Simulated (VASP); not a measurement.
# SBr: vacancies and antisites compared, part 21 of 23

Wanted: a map of the native defects of SBr, all in one supercell and at one level. The start is a cell from a database of measured crystal structures.

VASP 6.6.1, plane waves and PAW; the level of theory is named at each step.

So far. Step 31 (Going on with the relaxation, 32 atoms, charge -1 …): The 1 first neighbours (S) lie 2.29 Å from the site in the perfect crystal and 2.01 Å on average from the atom on it after the relaxation (-12.1 %).

### Step 32. One level near or in the gap, charge -1

Level of this step: PBEsol; plane waves and PAW (S, Br) (VASP).

File INCAR:

```
SYSTEM = S17Br15
PREC = Normal
ENCUT = 300
EDIFF = 1E-05
NELM = 120
ISMEAR = 0
SIGMA = 0.05
LREAL = Auto
ALGO = Fast
GGA = PS
NELECT = 208
LWAVE = .FALSE.
LCHARG = .FALSE.
ISYM = 0
ISTART = 1
LPARD = .TRUE.
IBAND = 104
KPUSE = 1
LSEPB = .FALSE.
LSEPK = .FALSE.
NBANDS = 124
```

File POSCAR:

```
S17Br15
1.0
   13.7953304268      0.0000000000      0.0000000000
    0.0000000000      6.5588455060      4.9647445428
    0.0000000000     -6.5588455060      4.9647445428
S Br
17 15
Direct
    0.6719025367      0.2557788155      0.3045404225
    0.5561573084      0.3326427663      0.4544046372
    0.5473511156      0.3467023310      0.9819168367
    0.5489475150      0.8659605999      0.4588517795
    0.5494563711      0.8518340026      0.9609758744
    0.4587028063      0.4622862945      0.3613739274
    0.4575265856      0.4597981920      0.8690813468
    0.4574718164      0.9776865049      0.3472343412
    0.4573706961      0.9634825663      0.8509028369
    0.9532684052      0.0882301444      0.1982778136
    0.9520736272      0.1027288720      0.7053090387
    0.9540981339      0.5941052565      0.2161558274
    0.9447436609      0.5725523124      0.6797360670
    0.0441891374      0.2010123667      0.0869361997
    0.0417610709      0.2166124920      0.5925418363
    0.0441373338      0.7064833316      0.1027302821
    0.0395037243      0.6890691574      0.5764906483
    0.6670948055      0.2178391532      0.7961677934
    0.6668175752      0.7278309389      0.2778745911
    0.6653871769      0.7126568269      0.7745944446
    0.3373227672      0.2823053690      0.2152947467
    0.3378731297      0.2820209087      0.7286362210
    0.3359333733      0.7926585545      0.2222351929
    0.3363988483      0.7828218965      0.7232007399
    0.8321539837      0.4643906181      0.0327034829
    0.8129881369      0.4355716317      0.4883058308
    0.8366542260      0.9513958310      0.0155752324
    0.8336704755      0.9649908681      0.5244354659
    0.1650160929      0.0360508426      0.4670452301
    0.1647792846      0.0211430853      0.9560366080
    0.1667759024      0.5152699579      0.4569423229
    0.1645150973      0.5279723617      0.9675429915
```

File KPOINTS:

```
Automatic mesh
0
Gamma
1 2 2
0 0 0
```

The projector-augmented-wave data sets are S and Br (PBE family, release 64).

The run starts from files that an earlier step left in the folder.

The run is started by

```sh
mpirun -np 8 vasp_std
```

Log:

```text
[banner, memory and clock lines left out]
 LDA part: xc-table for (Slater+PW92), standard interpolation
|                                                                             |
|           W    W    AA    RRRRR   N    N  II  N    N   GGGG   !!!           |
|           W    W   A  A   R    R  NN   N  II  NN   N  G    G  !!!           |
|           W    W  A    A  R    R  N N  N  II  N N  N  G       !!!           |
|           W WW W  AAAAAA  RRRRR   N  N N  II  N  N N  G  GGG   !            |
|           WW  WW  A    A  R   R   N   NN  II  N   NN  G    G                |
|           W    W  A    A  R    R  N    N  II  N    N   GGGG   !!!           |
|                                                                             |
|     The number of bands has been changed from the values supplied in        |
|     The orbitals not found in the WAVECAR file will be initialized with     |
|     random numbers, which is usually adequate. For correlated               |
|     calculations, however, you should redo the groundstate calculation.     |
|     I found NBANDS = 124. Now, NBANDS = 128.                                |
|                                                                             |

 found WAVECAR, reading the header
  number of bands has changed, file:   124 present:   128
  trying to continue reading WAVECAR, but it might fail
 POSCAR, INCAR and KPOINTS ok, starting setup
 FFT: planning ... GRIDC
 FFT: planning ... GRID_SOFT
 FFT: planning ... GRID
 reading WAVECAR
 random initialization beyond band          124
 the WAVECAR file was read successfully
Calculating partial charge density.
NBMOD not found, set to   1
Use   1 KPOINTS:           1

[... 5 parts as in an earlier step ...]
```

Wall time 1.6 s (8 MPI ranks of Intel Xeon 6975P-C (Granite Rapids), shared host); 8.8 s of CPU time.

Parts of OUTCAR (step 32):

```text
[... 2 parts as in an earlier step ...]
```

### Step 33. Energies of this defect, 32 atoms, defect substitution, element Br

This step: point defect, PBEsol; plane waves and PAW (VASP 6.6.1).

This step runs nothing: it gathers the runs above.

E_f is E(defect cell) less E(perfect cell), corrected for the atoms exchanged with their references. For charge q, q times the Fermi level (the perfect cell's valence-band top plus E_F) and an image-charge term are added.

References, in eV an atom: Br -1.616 (Br2 molecule) and S -4.351 (S8 molecule). They were run at the supercell's cutoff and functional, without U, and count both elements from their own phases.

By charge state:

| charge | formation energy, Fermi level at the valence-band top (eV) | of which image charge (eV) | shift of the far core potentials (eV) | moment (μB) | largest move from the displaced start (Å) |
| --- | --- | --- | --- | --- | --- |
| -1 | 2.217 | 0.178 | -0.034 | no spin | 0.46 |
| 0 | 1.205 | 0.000 | -0.007 | 1.00 | 0.54 |

The image-charge term is the point-charge Madelung energy over a dielectric constant of 7.57 (electrons and ions), scaled by 1 − (1 − 1/ε)/3. The potential shift aligns the single-particle levels and is not added to the energies; levels within 0.4 eV of an edge, or in cells whose shift exceeds 0.2 eV, are left out, since at this cell size they may be band states; some may be the defect's own.

Levels between neighbouring charges run, above the valence-band top: (0/-1) at 1.01 eV. The gap of the perfect cell on its mesh is 1.90 eV; a level outside it means that one of its two charges is never the lower one for a Fermi level in the gap.

### Step 34. Relaxing the defect, 33 atoms, defect interstitial Br

This step: PBEsol, spin-polarised, with small moments to start from; plane waves and PAW (Br, S) (VASP 6.6.1).

System of this step: S16Br17. The cell holds 33 atoms: 17 Br and 16 S. Cell: a = 13.795 Å, b = 8.226 Å, c = 8.226 Å, α = 105.8°, β = 90.0°, γ = 90.0°. It derives from SBr. Nearest the centre at fractional (0.000, 0.417, 0.417): Br17 at 0.04 Å, Br10 at 2.49 Å, Br15 at 2.50 Å, S29 at 2.51 Å, S33 at 2.56 Å, S31 at 2.66 Å, S28 at 2.69 Å, S26 at 2.74 Å.

File INCAR:

```
SYSTEM = S16Br17
PREC = Normal
ENCUT = 300
EDIFF = 1E-05
NELM = 120
ISMEAR = 0
SIGMA = 0.05
LREAL = Auto
ALGO = Fast
GGA = PS
ISPIN = 2
MAGMOM = 0 0 0 0 0 0 0 0 0 0.6 0 0 0 0 0.6 0 0.6 0 0 0 0 0 0 0 0 0 0 0 0.6 0 0 0 0
LORBIT = 11
LWAVE = True
LCHARG = .TRUE.
NCORE = 8
IBRION = 2
NSW = 50
ISIF = 2
EDIFFG = -0.03
POTIM = 0.4
MAXMIX = 40
ISYM = 0
```

File POSCAR:

```
S16Br17
1.0
   13.7953304268      0.0000000000      0.0000000000
    0.0000000000      6.5588455060      4.9647445428
    0.0000000000     -6.5588455060      4.9647445428
Br S
17 16
Direct
    0.6661571000      0.2175485900      0.2768801000
    0.6661571000      0.2175485900      0.7768801000
    0.6661571000      0.7175485900      0.2768801000
    0.6661571000      0.7175485900      0.7768801000
    0.3338429000      0.2768801000      0.2175485900
    0.3338429000      0.2768801000      0.7175485900
    0.3338429000      0.7768801000      0.2175485900
    0.3338429000      0.7768801000      0.7175485900
    0.8338429000      0.4675485900      0.0268801000
    0.8318384700      0.4671670600      0.5285921900
    0.8338429000      0.9675485900      0.0268801000
    0.8338429000      0.9675485900      0.5268801000
    0.1661571000      0.0268801000      0.4675485900
    0.1661571000      0.0268801000      0.9675485900
    0.1690839000      0.5294659500      0.4665607400
    0.1661571000      0.5268801000      0.9675485900
    0.0003501400      0.4112753400      0.4139535300
    0.5459795500      0.3470183800      0.4580529300
    0.5459795500      0.3470183800      0.9580529300
    0.5459795500      0.8470183800      0.4580529300
    0.5459795500      0.8470183800      0.9580529300
    0.4540204500      0.4580529300      0.3470183800
    0.4540204500      0.4580529300      0.8470183800
    0.4540204500      0.9580529300      0.3470183800
    0.4540204500      0.9580529300      0.8470183800
    0.9562037100      0.1011100800      0.2149709200
    0.9540204500      0.0970183800      0.7080529300
    0.9541271200      0.6021674000      0.2040430600
    0.9526434700      0.5928582100      0.7056197300
    0.0432010500      0.2112505500      0.0973325100
    0.0487947700      0.2114304600      0.6038474600
    0.0459795500      0.7080529300      0.0970183800
    0.0443801400      0.7117405200      0.5995634500
```

KPOINTS is that of step 32.

PAW data sets: Br and S (PBE family, release 64).

The run is started by

```sh
mpirun -np 8 vasp_std
```

Log:

```text
[banner, memory and clock lines left out]
running    8 mpi-ranks, on    1 nodes
[...]
[... a notice as in an earlier step ...]

 [... a notice as in an earlier step ...]

 LDA part: xc-table for (Slater+PW92), standard interpolation
 POSCAR, INCAR and KPOINTS ok, starting setup
[...]
entering main loop
       N       E                     dE             d eps       ncg     rms          rms(c)
DAV:   1     0.118577455905E+04    0.11858E+04   -0.67225E+04  2080   0.910E+02
DAV:   2     0.118088936834E+02   -0.11740E+04   -0.11436E+04  2664   0.216E+02
DAV:   3    -0.962306270829E+02   -0.10804E+03   -0.10575E+03  2304   0.738E+01
DAV:   4    -0.990204734624E+02   -0.27898E+01   -0.27567E+01  2536   0.126E+01
[...]
RMM:  14    -0.970456828948E+02   -0.34000E-04   -0.14529E-04  2079   0.245E-02    0.215E-02
RMM:  15    -0.970457011203E+02   -0.18225E-04   -0.38944E-05  1528   0.126E-02    0.104E-02
RMM:  16    -0.970457047954E+02   -0.36751E-05   -0.10790E-05  1217   0.651E-03
   1 F= -.97045705E+02 E0= -.97042109E+02  d E =-.970457E+02  mag=     1.0024
[... from here on, the cycles between the ionic steps are left out ...]
   2 F= -.98407353E+02 E0= -.98402714E+02  d E =-.136165E+01  mag=     0.9972
   5 F= -.99066137E+02 E0= -.99061564E+02  d E =-.344382E+00  mag=     0.9995
   9 F= -.99892504E+02 E0= -.99886915E+02  d E =-.823602E+00  mag=     0.9983
  13 F= -.10019485E+03 E0= -.10019201E+03  d E =-.179719E+00  mag=     0.9997
  17 F= -.10034022E+03 E0= -.10033860E+03  d E =-.518300E-01  mag=     0.9996
  21 F= -.10044748E+03 E0= -.10044437E+03  d E =-.636785E-01  mag=     0.9832
  25 F= -.10051937E+03 E0= -.10051516E+03  d E =-.351805E-01  mag=     0.9995
  29 F= -.10056652E+03 E0= -.10056215E+03  d E =-.179980E-01  mag=     0.9772
  33 F= -.10060030E+03 E0= -.10059515E+03  d E =-.201149E-01  mag=     0.8380
  37 F= -.10064650E+03 E0= -.10063890E+03  d E =-.379299E-01  mag=     0.4387
  41 F= -.10073797E+03 E0= -.10073741E+03  d E =-.327475E-01  mag=     0.0049
  45 F= -.10082265E+03 E0= -.10082265E+03  d E =-.511216E-01  mag=    -0.0027
  49 F= -.10088954E+03 E0= -.10088954E+03  d E =-.143447E-01  mag=     0.0014
  50 F= -.10089821E+03 E0= -.10089821E+03  d E =-.230085E-01  mag=    -0.0014
[...]
writing wavefunctions
```

The job ended after 7.1 min (8 MPI ranks; peak memory 1.3 GiB).

Parts of OUTCAR (step 34):

```text
 spin component 1
 k-point     1 :       0.0000    0.0000    0.0000
  band No.  band energies     occupation
    ...
    103       1.0994      1.00000
    104       1.1272      1.00000
    105       1.1827      1.00000
    106       1.2417      1.00000
    107       1.5130      1.00000
    108       2.2257      0.00000
    109       2.9263      0.00000
    110       3.1553      0.00000
    111       3.2029      0.00000
    112       3.2827      0.00000
    ...

 k-point     2 :       0.0000    0.5000    0.0000
  band No.  band energies     occupation
    ...
    103       1.0611      1.00000
    104       1.1088      1.00000
    105       1.1962      1.00000
    106       1.3005      1.00000
    107       1.3763      1.00000
    108       2.2015      0.00000
    109       3.0346      0.00000
    110       3.2539      0.00000
    111       3.2683      0.00000
    112       3.3969      0.00000
    ...

  Total        3.6027824      2.5966932      5.3116669     -1.1078245     -0.0218500      2.7983545
  in kB        6.4248383      4.6306805      9.4722904     -1.9755823     -0.0389651      4.9903028
  external PRESSURE =       6.8426031 kB  Pullay stress =       0.0000000 kB

 POSITION                                       TOTAL-FORCE (eV/Angst)
 -----------------------------------------------------------------------------------
      9.17377     -0.33769      2.36431        -0.003683      0.007328      0.003422
      9.25780     -3.55892      4.96015        -0.037666     -0.008213      0.006212
      9.07052      2.88230      4.82848         0.046622     -0.039568     -0.004568
      9.03985     -0.54043      7.33767         0.061694      0.032260     -0.069767
      4.57459      0.33419      2.45860        -0.009178     -0.000136     -0.008477
      4.64810     -2.93913      4.92843        -0.004822     -0.009849      0.000617
      4.52882      3.62557      5.08354         0.009603     -0.002664     -0.024067
      4.70279      0.44725      7.55392        -0.017740     -0.023878      0.126612
     11.50434      2.82639      2.48691        -0.035445      0.021766     -0.044532
     11.40944     -0.21690      5.07804        -0.023029      0.050929     -0.118961
     11.32248     -0.26302      9.53382        -0.039278      0.040417     -0.032197
     11.51356     -2.88297      2.58226         0.035802     -0.061392     -0.038939
      2.31994     -3.28103      2.48360         0.073826     -0.030582      0.023983
      2.28428     -6.32782      4.86608         0.067710      0.135302     -0.018324
[...]
-----------------------------------------------------------------------------------
    total drift:                                0.028731      0.024062      0.030168

  FREE ENERGIE OF THE ION-ELECTRON SYSTEM (eV)
  ---------------------------------------------------
  free  energy   TOTEN  =      -100.8982073979 eV

  energy  without entropy=     -100.8982073979  energy(sigma->0) =     -100.89820740

 magnetization (x)
# of ion       s       p       d       tot
------------------------------------------
    1       -0.000  -0.000   0.000  -0.000
    2       -0.000  -0.000   0.000  -0.000
    3       -0.000  -0.000   0.000  -0.000
    4       -0.000  -0.000   0.000  -0.000
    5        0.000  -0.000   0.000  -0.000
    6        0.000  -0.000   0.000  -0.000
    7        0.000  -0.000   0.000  -0.000
    8        0.000  -0.000   0.000  -0.000
    9        0.000   0.000  -0.000   0.000
   10        0.000   0.000  -0.000   0.000
   11       -0.000   0.000  -0.000   0.000
   12        0.000   0.000  -0.000   0.000
   13        0.000   0.000  -0.000   0.000
[...]
--------------------------------------------------
tot          0.000   0.000  -0.000   0.000

[... 4 parts as in an earlier step ...]

[... 13 further parts left out ...]
[key lines of the parts left out:]
E-fermi :   1.9040
```

Relaxation path (22 of 50):

| step | energy less that of the first step (eV) | largest force (eV/Å) |
| --- | --- | --- |
| 1 | 0.0000 | 3.8140 |
| 3 | -1.6422 | 1.9600 |
| 6 | -2.0232 | 1.6433 |
| 8 | -2.8288 | 1.1557 |
| 10 | -2.9234 | 1.7182 |
| 13 | -3.1491 | 0.6693 |
| 15 | -3.2427 | 0.4277 |
| 17 | -3.2945 | 0.5201 |
| 20 | -3.3810 | 0.3670 |
| 22 | -3.4382 | 0.2472 |
| 24 | -3.4619 | 0.2380 |
| 27 | -3.4948 | 0.2398 |
| 29 | -3.5208 | 0.2713 |
| 31 | -3.5254 | 0.4409 |
| 34 | -3.5629 | 0.3216 |
| 36 | -3.5999 | 0.4523 |
| 38 | -3.6097 | 0.5922 |
| 41 | -3.6923 | 0.4083 |
| 43 | -3.7258 | 0.6583 |
| 45 | -3.7769 | 0.2598 |
| 48 | -3.8295 | 0.5276 |
| 50 | -3.8525 | 0.3195 |

The atoms that moved most (Å):

| atom | dx | dy | dz | length |
| --- | --- | --- | --- | --- |
| Br17 | 0.829 | -0.278 | -0.947 | 1.289 |
| Br12 | 0.010 | 0.786 | 0.128 | 0.796 |
| Br15 | 0.195 | -0.200 | 0.670 | 0.726 |
| S30 | -0.141 | 0.304 | -0.602 | 0.689 |
| S31 | 0.200 | -0.469 | 0.155 | 0.533 |
| S26 | -0.276 | 0.293 | -0.304 | 0.505 |
| Br11 | -0.181 | 0.126 | -0.368 | 0.429 |
| Br13 | 0.028 | -0.391 | 0.029 | 0.393 |

Final coordinates:

```xyz
33
Lattice="13.7953 0.0000 0.0000 0.0000 6.5588 4.9647 0.0000 -6.5588 4.9647" Properties=species:S:1:pos:R:3 pbc="T T T"
Br    9.1738   -0.3377    2.3643
Br    9.2578   -3.5589    4.9602
Br    9.0705    2.8823    4.8285
Br    9.0399   -0.5404    7.3377
Br    4.5746    0.3342    2.4586
Br    4.6481   -2.9391    4.9284
Br    4.5288    3.6256    5.0835
Br    4.7028    0.4473    7.5539
Br   11.5043    2.8264    2.4869
Br   11.4094   -0.2169    5.0780
Br   11.3225    6.2958    4.5691
Br   11.5136    3.6759    7.5470
Br    2.3199   -3.2810    2.4836
Br    2.2843   -6.3278    4.8661
Br    2.5276    0.2127    5.6150
Br    2.2666   -3.0307    7.7392
Br    0.8334   -0.2960    3.1498
S     7.5568   -0.7013    3.9495
S     7.5890   -3.9970    6.4748
S     7.5452    2.5625    6.4900
S     7.5344   -0.7976    9.0332
S     6.2533    0.7235    3.9543
S     6.2801   -2.5791    6.4974
S     6.2649    4.0098    6.5447
S     6.3772    0.7639    9.0766
S    12.9149   -0.4536    1.2650
S    13.0357   -4.1135    3.8708
S    12.9845    2.7008    4.2213
S    13.0315   -0.6866    6.5963
S     0.4554    1.0515    0.9302
S     0.8735   -3.0431    4.2027
S     0.4820    4.1226    4.1081
S     0.5777    0.6917    6.7774
```

The run used up its steps with a largest force of 0.32 eV/Å at its last finished step, so it is continued.

(Part 21 of 23 ends here.)

[Lines on the potential files, build, host, timing and source positions are cut from VASP's logs without a mark.]

[Logs are printed without paths, hosts, clocks, repeated set-up lines and the standing remarks that a program may print on its own settings, such as how far it seeks lower states.]

[Hosts, paths, dates, database ids (printed as entryN), source tags and the programs' standing remarks are cut or masked in the printed files.]

[In band tables of VASP the shares of atoms and orbitals are scaled to a sum of 1 inside the atoms' spheres.]

[Runs that stopped without an error message from VASP are left out.]
